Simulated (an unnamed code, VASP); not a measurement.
# MnAu4 in two plane-wave programs

Aim: how closely do two programs agree when they are given the same cell, functional and k mesh? The cell is taken from a series of VASP runs on this material, whose earlier steps may have relaxed, scaled or displaced it; both programs get it as it stands.

Program: the unnamed code. Level of theory: plane waves, with VASP 6.6.1 beside it; relaxation of cell and atoms at PBEsol. Results are calculated unless marked as measured.

## Step 1: Starting point

The structure is tetragonal, space group I4/m (No. 87). Conventional cell: a = 6.438 Å, b = 6.438 Å, c = 3.946 Å, α = 90.00°, β = 90.00°, γ = 90.00°. Nearest to Au lie 9 Au at 2.81 to 2.94 Å and 3 Mn at 2.82 to 2.88 Å. Mn has 12 Au at 2.82 to 2.88 Å nearest. Farther neighbours are not listed.

## Step 2: VASP: relaxation of cell and atoms, PBEsol

The relaxed volume is the usual yardstick between codes: its relative difference is about their pressure difference at one cell divided by the bulk modulus.

Lines of VASP's logs that name or quote its potential files are left out.

File INCAR:

```
SYSTEM = MnAu4
PREC = Accurate
ENCUT = 450
EDIFF = 1E-06
NELM = 100
ISMEAR = 1
SIGMA = 0.15
LREAL = .FALSE.
ALGO = Normal
GGA = PS
NBANDS = 40
ISPIN = 2
MAGMOM = 0 0 0 0 4
LASPH = .TRUE.
LMAXMIX = 4
LORBIT = 11
LWAVE = .FALSE.
LCHARG = .FALSE.
KPAR = 8
IBRION = 2
NSW = 50
ISIF = 3
EDIFFG = -0.006
```

File POSCAR:

```
MnAu4
1.0
   -3.2190766950      3.2190766993      1.9727883780
    3.2190766950     -3.2190766993      1.9727883780
    3.2190766993      3.2190766950     -1.9727883780
Au Mn
4 1
Direct
    0.6015582410      0.2046561659      0.8062144070
    0.7953438341      0.6015582410      0.3969020751
    0.2046561659      0.3984417590      0.6030979249
    0.3984417590      0.7953438341      0.1937855930
    0.0000000000      0.0000000000      0.0000000000
```

File KPOINTS:

```
Automatic mesh
0
Gamma
10 10 10
0 0 0
```

PAW data sets: Au and Mn_pv (PBE family, release 64).

Command:

```bash
$ mpirun -np 8 vasp_std
```

Numbers of over 12 decimals in the logs are rounded to 6 here.

Output:

```text
[banner, memory and clock lines left out]
running    8 mpi-ranks, on    1 nodes
 distrk:  each k-point on    1 cores,    8 groups
 distr:  one band on    1 cores,    1 groups

 POSCAR found type information on POSCAR AuMn
 POSCAR found :  2 types and       5 ions
|                                                                             |
|           W    W    AA    RRRRR   N    N  II  N    N   GGGG   !!!           |
|           W    W   A  A   R    R  NN   N  II  NN   N  G    G  !!!           |
|           W    W  A    A  R    R  N N  N  II  N N  N  G       !!!           |
|           W WW W  AAAAAA  RRRRR   N  N N  II  N  N N  G  GGG   !            |
|           WW  WW  A    A  R   R   N   NN  II  N   NN  G    G                |
|           W    W  A    A  R    R  N    N  II  N    N   GGGG   !!!           |
|                                                                             |
|     For optimal performance we recommend to set                             |
|       NCORE = 2 up to number-of-cores-per-socket                            |
|     NCORE specifies how many cores store one orbital (NPAR=cpu/NCORE).      |
|     This setting can greatly improve the performance of VASP for DFT.       |
|     The default, NCORE=1 might be grossly inefficient on modern             |
|     multi-core architectures or massively parallel machines. Do your        |
|     Unfortunately you need to use the default for GW and RPA                |
|     calculations (for HF NCORE is supported but not extensively tested      |
|     yet).                                                                   |
|                                                                             |

|                                                                             |
|               ----> ADVICE to this user running VASP <----                  |
|                                                                             |
|     You enforced a specific xc type in the INCAR file but a different       |
|     [... a line on the potential file left out ...]
|     I HOPE YOU KNOW WHAT YOU ARE DOING!                                     |
|                                                                             |

 LDA part: xc-table for (Slater+PW92), standard interpolation
 POSCAR, INCAR and KPOINTS ok, starting setup
 FFT: planning ... GRIDC
 FFT: planning ... GRID_SOFT
 FFT: planning ... GRID
 WAVECAR not read
 entering main loop
       N       E                     dE             d eps       ncg     rms          rms(c)
DAV:   1     0.440598466693E+03    0.44060E+03   -0.26970E+04 24264   0.134E+03
DAV:   2    -0.100105480131E+02   -0.45061E+03   -0.42587E+03 23736   0.357E+02
DAV:   3    -0.277862712335E+02   -0.17776E+02   -0.17443E+02 26192   0.781E+01
DAV:   4    -0.279882757187E+02   -0.20200E+00   -0.20191E+00 25360   0.830E+00
DAV:   5    -0.279916328049E+02   -0.33571E-02   -0.33570E-02 26624   0.110E+00    0.218E+01
DAV:   6    -0.262344379771E+02    0.17572E+01   -0.11605E+01 24400   0.262E+01    0.142E+01
DAV:   7    -0.262121517599E+02    0.22286E-01   -0.97011E+00 25680   0.342E+01    0.135E+01
DAV:   8    -0.256861847491E+02    0.52597E+00   -0.18288E+00 25144   0.907E+00    0.541E+00
DAV:   9    -0.256665558213E+02    0.19629E-01   -0.24169E-01 28560   0.400E+00    0.214E+00
DAV:  10    -0.256810173793E+02   -0.14462E-01   -0.27237E-02 25272   0.125E+00    0.614E-01
DAV:  11    -0.256823665984E+02   -0.13492E-02   -0.46752E-03 26272   0.778E-01    0.154E-01
DAV:  12    -0.256826151153E+02   -0.24852E-03   -0.41576E-04 25888   0.119E-01    0.452E-02
DAV:  13    -0.256826133155E+02    0.17998E-05   -0.27155E-05 26152   0.306E-02    0.236E-02
DAV:  14    -0.256826130637E+02    0.25175E-06   -0.49889E-06 23080   0.165E-02
   1 F= -.25682613E+02 E0= -.25682695E+02  d E =-.256826E+02  mag=     4.0656
 curvature:   0.00 expect dE= 0.000E+00 dE for cont linesearch  0.000E+00
 trial: gam= 0.00000 g(F)=  0.425E-05 g(S)=  0.239E-06 ort = 0.000E+00 (trialstep = 0.100E+01)
 search vector abs. value=  0.449E-05
 reached required accuracy - stopping structural energy minimisation
```

From OUTCAR (step 2):

```text
ion  position               nearest neighbor table
   1  0.602  0.205  0.806-   4 2.81   4 2.81   5 2.82   5 2.82   2 2.84   3 2.84   3 2.87   2 2.87
                             3 2.87   2 2.87   5 2.88   4 2.94
   2  0.795  0.602  0.397-   3 2.81   3 2.81   5 2.82   5 2.82   1 2.84   4 2.84   4 2.87   1 2.87
                             4 2.87   1 2.87   5 2.88   3 2.94
   3  0.205  0.398  0.603-   2 2.81   2 2.81   5 2.82   5 2.82   4 2.84   1 2.84   1 2.87   4 2.87
                             1 2.87   4 2.87   5 2.88   2 2.94
   4  0.398  0.795  0.194-   1 2.81   1 2.81   5 2.82   5 2.82   3 2.84   2 2.84   2 2.87   3 2.87
                             2 2.87   3 2.87   5 2.88   1 2.94
   5  0.000  0.000  0.000-   1 2.82   4 2.82   1 2.82   4 2.82   3 2.82   2 2.82   2 2.82   3 2.82
                             4 2.88   1 2.88   2 2.88   3 2.88

  LATTYP: Found a body centered tetragonal cell.
 ALAT       =     6.4381533943
 C/A-ratio  =     0.6128429247

 Subroutine GETGRP returns: Found  8 space group operations
 (whereof  8 operations were pure point group operations)

The static configuration has the point symmetry C_4h.

 Found    144 irreducible k-points:

   k-points           NKPTS =    144   k-points in BZ     NKDIM =    144   number of bands    NBANDS=     40

   dimension x,y,z NGX =    36 NGY =   36 NGZ =   36
   dimension x,y,z NGXF=    72 NGYF=   72 NGZF=   72

   ENCUT  =  450.0 eV  33.07 Ry    5.75 a.u.   8.58  8.58  8.58*2*pi/ulx,y,z

   NELECT =      57.0000    total number of electrons

 k-points in reciprocal lattice and weights: Automatic mesh
   0.00000000  0.00000000  0.00000000       0.001
   0.10000000 -0.00000000 -0.00000000       0.008
   0.20000000 -0.00000000 -0.00000000       0.008
   0.30000000  0.00000000 -0.00000000       0.008
   0.40000000  0.00000000 -0.00000000       0.008
   0.50000000  0.00000000 -0.00000000       0.004
   0.10000000  0.10000000 -0.00000000       0.008
   0.20000000  0.10000000 -0.00000000       0.008
  -0.10000000 -0.20000000  0.00000000       0.008
[...]
-0.40000000 -0.40000000  0.40000000       0.002
   0.50000000  0.50000000  0.50000000       0.001

 average (electrostatic) potential at core
       1 -64.2927       2 -64.2927       3 -64.2927       4 -64.2927       5 -65.2480

 E-fermi :   9.3424

 spin component 1
 k-point     1 :       0.0000    0.0000    0.0000
  band No.  band energies     occupation
    ...
     25       7.0960      1.00000
     26       7.1436      1.00000
     27       7.2169      1.00000
     28       7.6730      1.00000
     29       7.6730      1.00000
     30      10.5333     -0.00000
     31      11.1032     -0.00000
     32      11.1032     -0.00000
     33      11.8141     -0.00000
     34      16.6592      0.00000
    ...

 k-point     2 :       0.1000   -0.0000   -0.0000
  band No.  band energies     occupation
    ...
     25       6.8558      1.00000
     26       7.2734      1.00000
     27       7.3612      1.00000
     28       7.6486      1.00000
     29       7.6874      1.00000
     30      10.2700     -0.00000
     31      10.7786     -0.00000
     32      11.7466     -0.00000
     33      12.4412      0.00000
     34      14.8367      0.00000
    ...

 k-point     3 :       0.2000   -0.0000   -0.0000
  band No.  band energies     occupation
    ...
     25       6.7551      1.00000
     26       7.3128      1.00000
     27       7.4800      1.00000
     28       7.5727      1.00000
     29       7.6244      1.00000
     30      10.0360     -0.00000
     31      10.3977     -0.00000
     32      12.5159      0.00000
     33      12.9217      0.00000
     34      13.4671      0.00000
    ...

 k-point     4 :       0.3000    0.0000   -0.0000
  band No.  band energies     occupation
    ...
     25       6.8075      1.00000
     26       7.1694      1.00000
     27       7.3826      1.00000
     28       7.5140      1.00000
     29       7.5887      1.00000
     30       9.6607     -0.00528
     31      10.1885     -0.00000
     32      10.6082     -0.00000
     33      12.2071     -0.00000
     34      13.3591      0.00000
    ...

 k-point     5 :       0.4000    0.0000   -0.0000
  band No.  band energies     occupation
    ...
     27       7.2368      1.00000
     28       7.4680      1.00000
     29       7.5735      1.00000
     30       8.8228      1.00001
     31       8.9543      1.00078
     32      10.5393     -0.00000
     33      11.4637     -0.00000
     34      12.8812      0.00000
     35      14.7235      0.00000
     36      15.3737      0.00000
    ...

 k-point     6 :       0.5000    0.0000   -0.0000
  band No.  band energies     occupation
    ...
     27       7.5355      1.00000
     28       7.6390      1.00000
     29       7.6529      1.00000
     30       7.9813      1.00000
     31       8.1339      1.00000
     32      10.9048     -0.00000
     33      10.9868     -0.00000
     34      12.7417      0.00000
     35      14.8968      0.00000
     36      15.0053      0.00000
    ...

  Total       -0.0031011     -0.0031011      0.0023466      0.0000002      0.0000000      0.0000000
  in kB       -0.0607607     -0.0607607      0.0459778      0.0000031      0.0000000      0.0000000
  external PRESSURE =      -0.0251812 kB  Pullay stress =       0.0000000 kB

  energy-cutoff  :      450.00
  volume of cell :       81.77
      direct lattice vectors                 reciprocal lattice vectors
    -3.219076695  3.219076699  1.972788378     0.000000000  0.155324041  0.253448371
     3.219076695 -3.219076699  1.972788378     0.155324041 -0.000000000  0.253448371
     3.219076699  3.219076695 -1.972788378     0.155324041  0.155324041  0.000000000

 POSITION                                       TOTAL-FORCE (eV/Angst)
 -----------------------------------------------------------------------------------
      1.31761      3.87292     -0.00000         0.004695      0.000077     -0.000000
      0.65385      1.90147      1.97279         0.000077     -0.004695      0.000000
      2.56523      1.31761      0.00000        -0.000077      0.004695      0.000000
      1.90147     -0.65385      1.97279        -0.004695     -0.000077      0.000000
      0.00000      0.00000      0.00000         0.000000     -0.000000     -0.000000
 -----------------------------------------------------------------------------------
    total drift:                               -0.000000     -0.000000      0.000000

  FREE ENERGIE OF THE ION-ELECTRON SYSTEM (eV)
  ---------------------------------------------------
  free  energy   TOTEN  =       -25.6826130637 eV

  energy  without entropy=      -25.6828580611  energy(sigma->0) =      -25.68269473

 reached required accuracy - stopping structural energy minimisation

 total charge
# of ion       s       p       d       tot
------------------------------------------
    1        0.586   0.407   8.710   9.703
    2        0.586   0.407   8.710   9.703
    3        0.586   0.407   8.710   9.703
    4        0.586   0.407   8.710   9.703
    5        0.255   6.202   4.952  11.409
--------------------------------------------------
tot          2.599   7.828  39.793  50.220

 magnetization (x)
# of ion       s       p       d       tot
------------------------------------------
    1       -0.019  -0.016   0.054   0.019
    2       -0.019  -0.016   0.054   0.019
    3       -0.019  -0.016   0.054   0.019
    4       -0.019  -0.016   0.054   0.019
    5        0.028   0.023   3.825   3.876
--------------------------------------------------
tot         -0.048  -0.040   4.041   3.953

[... 6 further parts left out ...]
```

CONTCAR:

```
MnAu4
   1.00000000000000
    -3.2190766950000000    3.2190766993000000    1.9727883780000000
     3.2190766950000000   -3.2190766993000000    1.9727883780000000
     3.2190766993000000    3.2190766950000000   -1.9727883780000000
  Au              Mn
     4     1
Direct
     0.6015582409999993    0.2046561658999977    0.8062144069999988
     0.7953438341000023    0.6015582409999993    0.3969020751000016
     0.2046561658999977    0.3984417590000007    0.6030979248999984
     0.3984417590000007    0.7953438341000023    0.1937855930000012
     0.0000000000000000    0.0000000000000000    0.0000000000000000
```

The cell holds one magnetic atom, so no antiferromagnetic order fits into it.

(Part 1 of 2 ends here.)

[Lines on the potential files, build, host, timing and source positions are cut from VASP's logs without a mark.]

[Logs are printed without paths, hosts, clocks, repeated set-up lines and the standing remarks that a program may print on its own settings, such as how far it seeks lower states.]

[Hosts, paths, dates, database ids (printed as entryN), source tags and the programs' standing remarks are cut or masked in the printed files.]
